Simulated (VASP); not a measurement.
# GaIr (Cmmm) in VASP: notebook, part 2 of 2

VASP 6.6.1.

**3. Single point, PBEsol (strain +0.0175 x Voigt [0, 0, 0, 1, 0, 0])**

Input file INCAR:

```
SYSTEM = GaIr
ALGO = Fast
EDIFF = 1E-6
ENCUT = 520
GGA = PS
ISIF = 2
ISMEAR = 0
LASPH = .True.
LCHARG = .False.
LREAL = .False.
LWAVE = .False.
NBANDS = 18
NELM = 80
PREC = Accurate
SIGMA = 0.15
```

Input file KPOINTS:

```
k-points
0
Gamma
  16 16 16
  0 0 0
```

Input file POSCAR:

```
GaIr
1.0
    3.0040000000      0.0000000000      0.0000000000
    0.0000000000      3.0040000000      0.0262850000
    0.0000000000      0.0262850000      3.0040000000
Ga Ir
1 1
Direct
    0.0000000000      0.0000000000      0.0000000000
    0.5000000000      0.5000000000      0.5000000000
```

Potentials or basis: VASP PAW PBE potentials, release 64 (Ga_d, Ir).

Command:

```console
cat potpaw_PBE.64/Ga_d/POTCAR potpaw_PBE.64/Ir/POTCAR > POTCAR
mpirun -np 1 vasp_std > vasp.out
```

OUTCAR:

```text
SYSTEM = GaIr
   EDIFF = 1E-6
   ENCUT = 520
   GGA = PS
   ISIF = 2
   ISMEAR = 0
   LASPH = .True.
   LREAL = .False.
   NELM = 80
   PREC = Accurate

 ion  position               nearest neighbor table
   1  0.000  0.000  0.000-   2 2.59   2 2.59   2 2.59   2 2.59   2 2.62   2 2.62   2 2.62   2 2.62

   2  0.500  0.500  0.500-   1 2.59   1 2.59   1 2.59   1 2.59   1 2.62   1 2.62   1 2.62   1 2.62

  LATTYP: Found a base centered orthorhombic cell.
 ALAT       =     4.2111249379
 B/A-ratio  =     1.0176544767
 C/A-ratio  =     0.7133485813

  Lattice vectors:

 A1 = (   0.0000000000,  -0.0262850000,  -3.0040000000)
 A2 = (   0.0000000000,   3.0040000000,   0.0262850000)
 A3 = (   3.0040000000,   0.0000000000,   0.0000000000)

Analysis of symmetry for initial positions (statically):
=====================================================================
 Subroutine PRICEL returns:
 Original cell was already a primitive cell.

 Routine SETGRP: Setting up the symmetry group for a
 base centered orthorhombic supercell.

 Subroutine GETGRP returns: Found  8 space group operations
 (whereof  8 operations were pure point group operations)
 out of a pool of  8 trial point group operations.

The static configuration has the point symmetry D_2h.

Analysis of symmetry for dynamics (positions and initial velocities):
=====================================================================
 Subroutine PRICEL returns:
 Original cell was already a primitive cell.

 Routine SETGRP: Setting up the symmetry group for a
 base centered orthorhombic supercell.

 Subroutine GETGRP returns: Found  8 space group operations
 (whereof  8 operations were pure point group operations)
 out of a pool of  8 trial point group operations.

The dynamic configuration has the point symmetry D_2h.

 Subroutine INISYM returns: Found  8 space group operations
 (whereof  8 operations are pure point group operations),
 and found     1 'primitive' translations

----------------------------------------------------------------------------------------

                                     Primitive cell

  volume of cell :      27.1061

  direct lattice vectors                    reciprocal lattice vectors
     3.004000000  0.000000000  0.000000000     0.332889481  0.000000000  0.000000000
     0.000000000  3.004000000  0.026285000     0.000000000  0.332914969 -0.002913006
     0.000000000  0.026285000  3.004000000     0.000000000 -0.002913006  0.332914969

  length of vectors
     3.004000000  3.004114995  3.004114995     0.332889481  0.332927714  0.332927714

  position of ions in fractional coordinates (direct lattice)
     0.000000000  0.000000000  0.000000000
     0.500000000  0.500000000  0.500000000

  ion indices of the primitive-cell ions
   primitive index   ion index
                 1           1
                 2           2

----------------------------------------------------------------------------------------

 KPOINTS: k-points

Automatic generation of k-mesh.
 Grid dimensions read from file:
 generate k-points for:   16   16   16

 Generating k-lattice:

  Cartesian coordinates                     Fractional coordinates (reciprocal lattice)
     0.020805593  0.000000000  0.000000000     0.062500000  0.000000000  0.000000000
     0.000000000  0.020807186 -0.000182063     0.000000000  0.062500000  0.000000000
     0.000000000 -0.000182063  0.020807186     0.000000000  0.000000000  0.062500000

  Length of vectors
     0.020805593  0.020807982  0.020807982

  Shift w.r.t. Gamma in fractional coordinates (k-lattice)
     0.000000000  0.000000000  0.000000000

 Subroutine IBZKPT returns following result:
 ===========================================

 Found    657 irreducible k-points:

 Following reciprocal coordinates:
            Coordinates               Weight
  0.000000  0.000000  0.000000      1.000000
  0.062500  0.000000  0.000000      2.000000
  0.125000  0.000000  0.000000      2.000000
  0.187500  0.000000  0.000000      2.000000
  0.250000  0.000000  0.000000      2.000000
  0.312500  0.000000  0.000000      2.000000
[... 16 lines left out ...]
  0.250000  0.125000  0.000000      8.000000
  0.312500  0.125000  0.000000      8.000000
 [... further k-points ...]
   k-points           NKPTS =    657   k-points in BZ     NKDIM =    657   number of bands    NBANDS=     18
   number of dos      NEDOS =    301   number of ions     NIONS =      2
   total plane-waves  NPLWV =  13824
   dimension x,y,z NGX =    24 NGY =   24 NGZ =   24
   dimension x,y,z NGXF=    48 NGYF=   48 NGZF=   48
   ions per type =               1   1
   NGX,Y,Z   is equivalent  to a cutoff of  13.28, 13.28, 13.28 a.u.
   NGXF,Y,Z  is equivalent  to a cutoff of  26.56, 26.56, 26.56 a.u.
 SYSTEM =  GaIr
   PREC   = accura    normal or accurate (medium, high low for compatibility)
   ISTART =      0    job   : 0-new  1-cont  2-samecut
   ICHARG =      2    charge: 1-file 2-atom 10-const
   ISPIN  =      1    spin polarized calculation?
   LNONCOLLINEAR =      F non collinear calculations
   LSORBIT =      F    spin-orbit coupling
   LASPH  =      T    aspherical Exc in radial PAW
   ENCUT  =  520.0 eV  38.22 Ry    6.18 a.u.   5.59  5.59  5.59*2*pi/ulx,y,z
   NELM   =     80;   NELMIN=  2; NELMDL= -5     # of ELM steps
   EDIFF  = 0.1E-05   stopping-criterion for ELM
   LREAL  =      F    real-space projection
   EDIFFG = 0.1E-04   stopping-criterion for IOM
   NSW    =      0    number of steps for IOM
   IBRION =     -1    ionic relax: 0-MD 1-quasi-New 2-CG
   NFREE  =      0    steps in history (QN), initial steepest desc. (CG)
   ISIF   =      2    stress and relaxation
   ISYM   =      2    0-nonsym 1-usesym 2-fastsym
   POTIM  = 0.5000    time-step for ionic-motion
   TEBEG  =    0.0;   TEEND  =   0.0 temperature during run
   PSTRESS=    0.0 pullay stress
   NELECT =      22.0000    total number of electrons
   NUPDOWN=      -1.0000    fix difference up-down
   EMIN   =  10.00;   EMAX   =-10.00  energy-range for DOS
   EFERMI =   0.00;   METHOD = LEGACY
   ISMEAR =     0;   SIGMA  =   0.15  broadening in eV -4-tet -1-fermi 0-gaus
   EFERMI_NEDOS =   21; number of points for ismear=-14 and -15
   IALGO  =     68    algorithm
   IMIX   =      4    mixing-type and parameters
     AMIX     =   0.40;   BMIX     =  1.00
     AMIX_MAG =   1.60;   BMIX_MAG =  1.00
  volume/ion in A,a.u.               =      13.55        91.46
  Fermi-wavevector in a.u.,A,eV,Ry     =   1.527074  2.885752 31.728193  2.331956
  Thomas-Fermi vector in A             =   2.635021
   LORBIT       =      0    0 simple, 1 ext, 2 COOP (PROOUT), +10 PAW based schemes
   GGA     = PS    functional components
   LHFCALC =     F    Hartree Fock is set to
   AEXX    =    0.0000 exact exchange contribution
   IVDW    =     0    specifies the selected vdW correction
   LEPSILON=     F    determine dielectric tensor
   LRPA    =     F    only Hartree local field effects (RPA)
 non-spin polarized calculation
 RMM-DIIS sequential band-by-band and
 Gauss-broadening in eV      SIGMA  =   0.15
  energy-cutoff  :      520.00
  volume of cell :       27.11
 maximum number of plane-waves:       742
 NGX is ok and might be reduce to    24
   NGX = 11   NGY = 11   NGZ = 11

 number of electron      22.0000006 magnetization

 Free energy of the ion-electron system (eV)
  ---------------------------------------------------
  ext. energy  EPLUGINS =         0.00000000
  ---------------------------------------------------
  free energy    TOTEN  =       -13.98355990 eV

  energy without entropy =      -13.97630908  energy(sigma->0) =      -13.97993449

 E-fermi :  10.0676     XC(G=0): -13.6568

 val. band max:       10.0653894784   @ k =   0.5000   0.3750   0.2500
 cond. band min:      10.0856771509   @ k =   0.3750  -0.4375   0.3750
 fundamental gap:      0.0202876725
 Fermi energy:        10.0675627164

 k-point     1 :       0.0000    0.0000    0.0000
  band No.  band energies     occupation
      1      -5.5706      2.00000
      2      -5.5702      2.00000
      3      -5.3072      2.00000
      4      -5.3009      2.00000
      5      -5.2946      2.00000
      6      -3.0601      2.00000
[... 10 lines left out ...]
     17      22.6708      0.00000
     18      28.0434      0.00000
[... 463 lines left out ...]
 k-point    24 :       0.3125    0.1250    0.0000
  band No.  band energies     occupation
      1      -5.4988      2.00000
      2      -5.3783      2.00000
      3      -5.3672      2.00000
      4      -5.3448      2.00000
      5      -5.2907      2.00000
      6      -0.8812      2.00000
[... 10 lines left out ...]
     17      23.3197      0.00000
     18      25.5223      0.00000

 [... further k-points ...]

------------------------ aborting loop because EDIFF is reached ----------------------------------------

  FORCE on cell =-STRESS in cart. coord.  units (eV):
  Direction    XX          YY          ZZ          XY          YZ          ZX
  --------------------------------------------------------------------------------------
  -------------------------------------------------------------------------------------
  Total        0.7870380      0.7893583      0.7893583      0.0000000     -0.2351201      0.0000000
  in kB       46.5200038     46.6571552     46.6571552      0.0000000    -13.8974084      0.0000000
  external PRESSURE =      46.6114381 kB  Pullay stress =       0.0000000 kB

 VOLUME and BASIS-vectors are now :
 -----------------------------------------------------------------------------
  energy-cutoff  :      520.00
  volume of cell :       27.11
      direct lattice vectors                 reciprocal lattice vectors
     3.004000000  0.000000000  0.000000000     0.332889481  0.000000000  0.000000000
     0.000000000  3.004000000  0.026285000     0.000000000  0.332914969 -0.002913006
     0.000000000  0.026285000  3.004000000     0.000000000 -0.002913006  0.332914969

 POSITION                                       TOTAL-FORCE (eV/Angst)
 -----------------------------------------------------------------------------------
      0.00000      0.00000      0.00000         0.000000      0.000000      0.000000
      1.50200      1.51514      1.51514         0.000000     -0.000000      0.000000
 -----------------------------------------------------------------------------------
    total drift:                                0.000000      0.000000     -0.000000

  FREE ENERGIE OF THE ION-ELECTRON SYSTEM (eV)
  ---------------------------------------------------
  free  energy   TOTEN  =       -13.9835599026 eV

  energy  without entropy=      -13.9763090822  energy(sigma->0) =      -13.97993449
```

stdout:

```text
POSCAR found type information on POSCAR GaIr
 POSCAR found :  2 types and       2 ions
 scaLAPACK will be used
 -----------------------------------------------------------------------------
|                                                                             |
|                                                                             |
|     You enforced a specific xc type in the INCAR file but a different       |
|     I HOPE YOU KNOW WHAT YOU ARE DOING!                                     |
|                                                                             |
 -----------------------------------------------------------------------------

 LDA part: xc-table for (Slater+PW92), standard interpolation
 POSCAR, INCAR and KPOINTS ok, starting setup
 FFT: planning ... GRIDC
 FFT: planning ... GRID_SOFT
 FFT: planning ... GRID
 WAVECAR not read
 entering main loop
WARNING in EDDRMM: call to ZHEGV failed, returncode =   6  3     17
WARNING in EDDRMM: call to ZHEGV failed, returncode =   6  3     17
```

It took 7.2 min on 1 thread of Oxide Virtual Turin-like, shared host; peak memory 0.39 GiB.

What came out:

```yaml
Free_energy: -13.9836 eV
Pressure: 4.7 GPa
Band_gap_on_the_k_mesh: zero (bands 11 and 12 overlap by 0.82 eV)
```

Caveat: the cell differs from its parent crystal (strain +0.0175 x Voigt [0, 0, 0, 1, 0, 0]); the cell stands under pressure; the PAW data sets were made with another functional, which shifts forces and pressure a little; spin-orbit coupling is left out, which moves the levels of the heavy elements.

The gap in the log of VASP goes by the Fermi energy; the results here count the filled bands.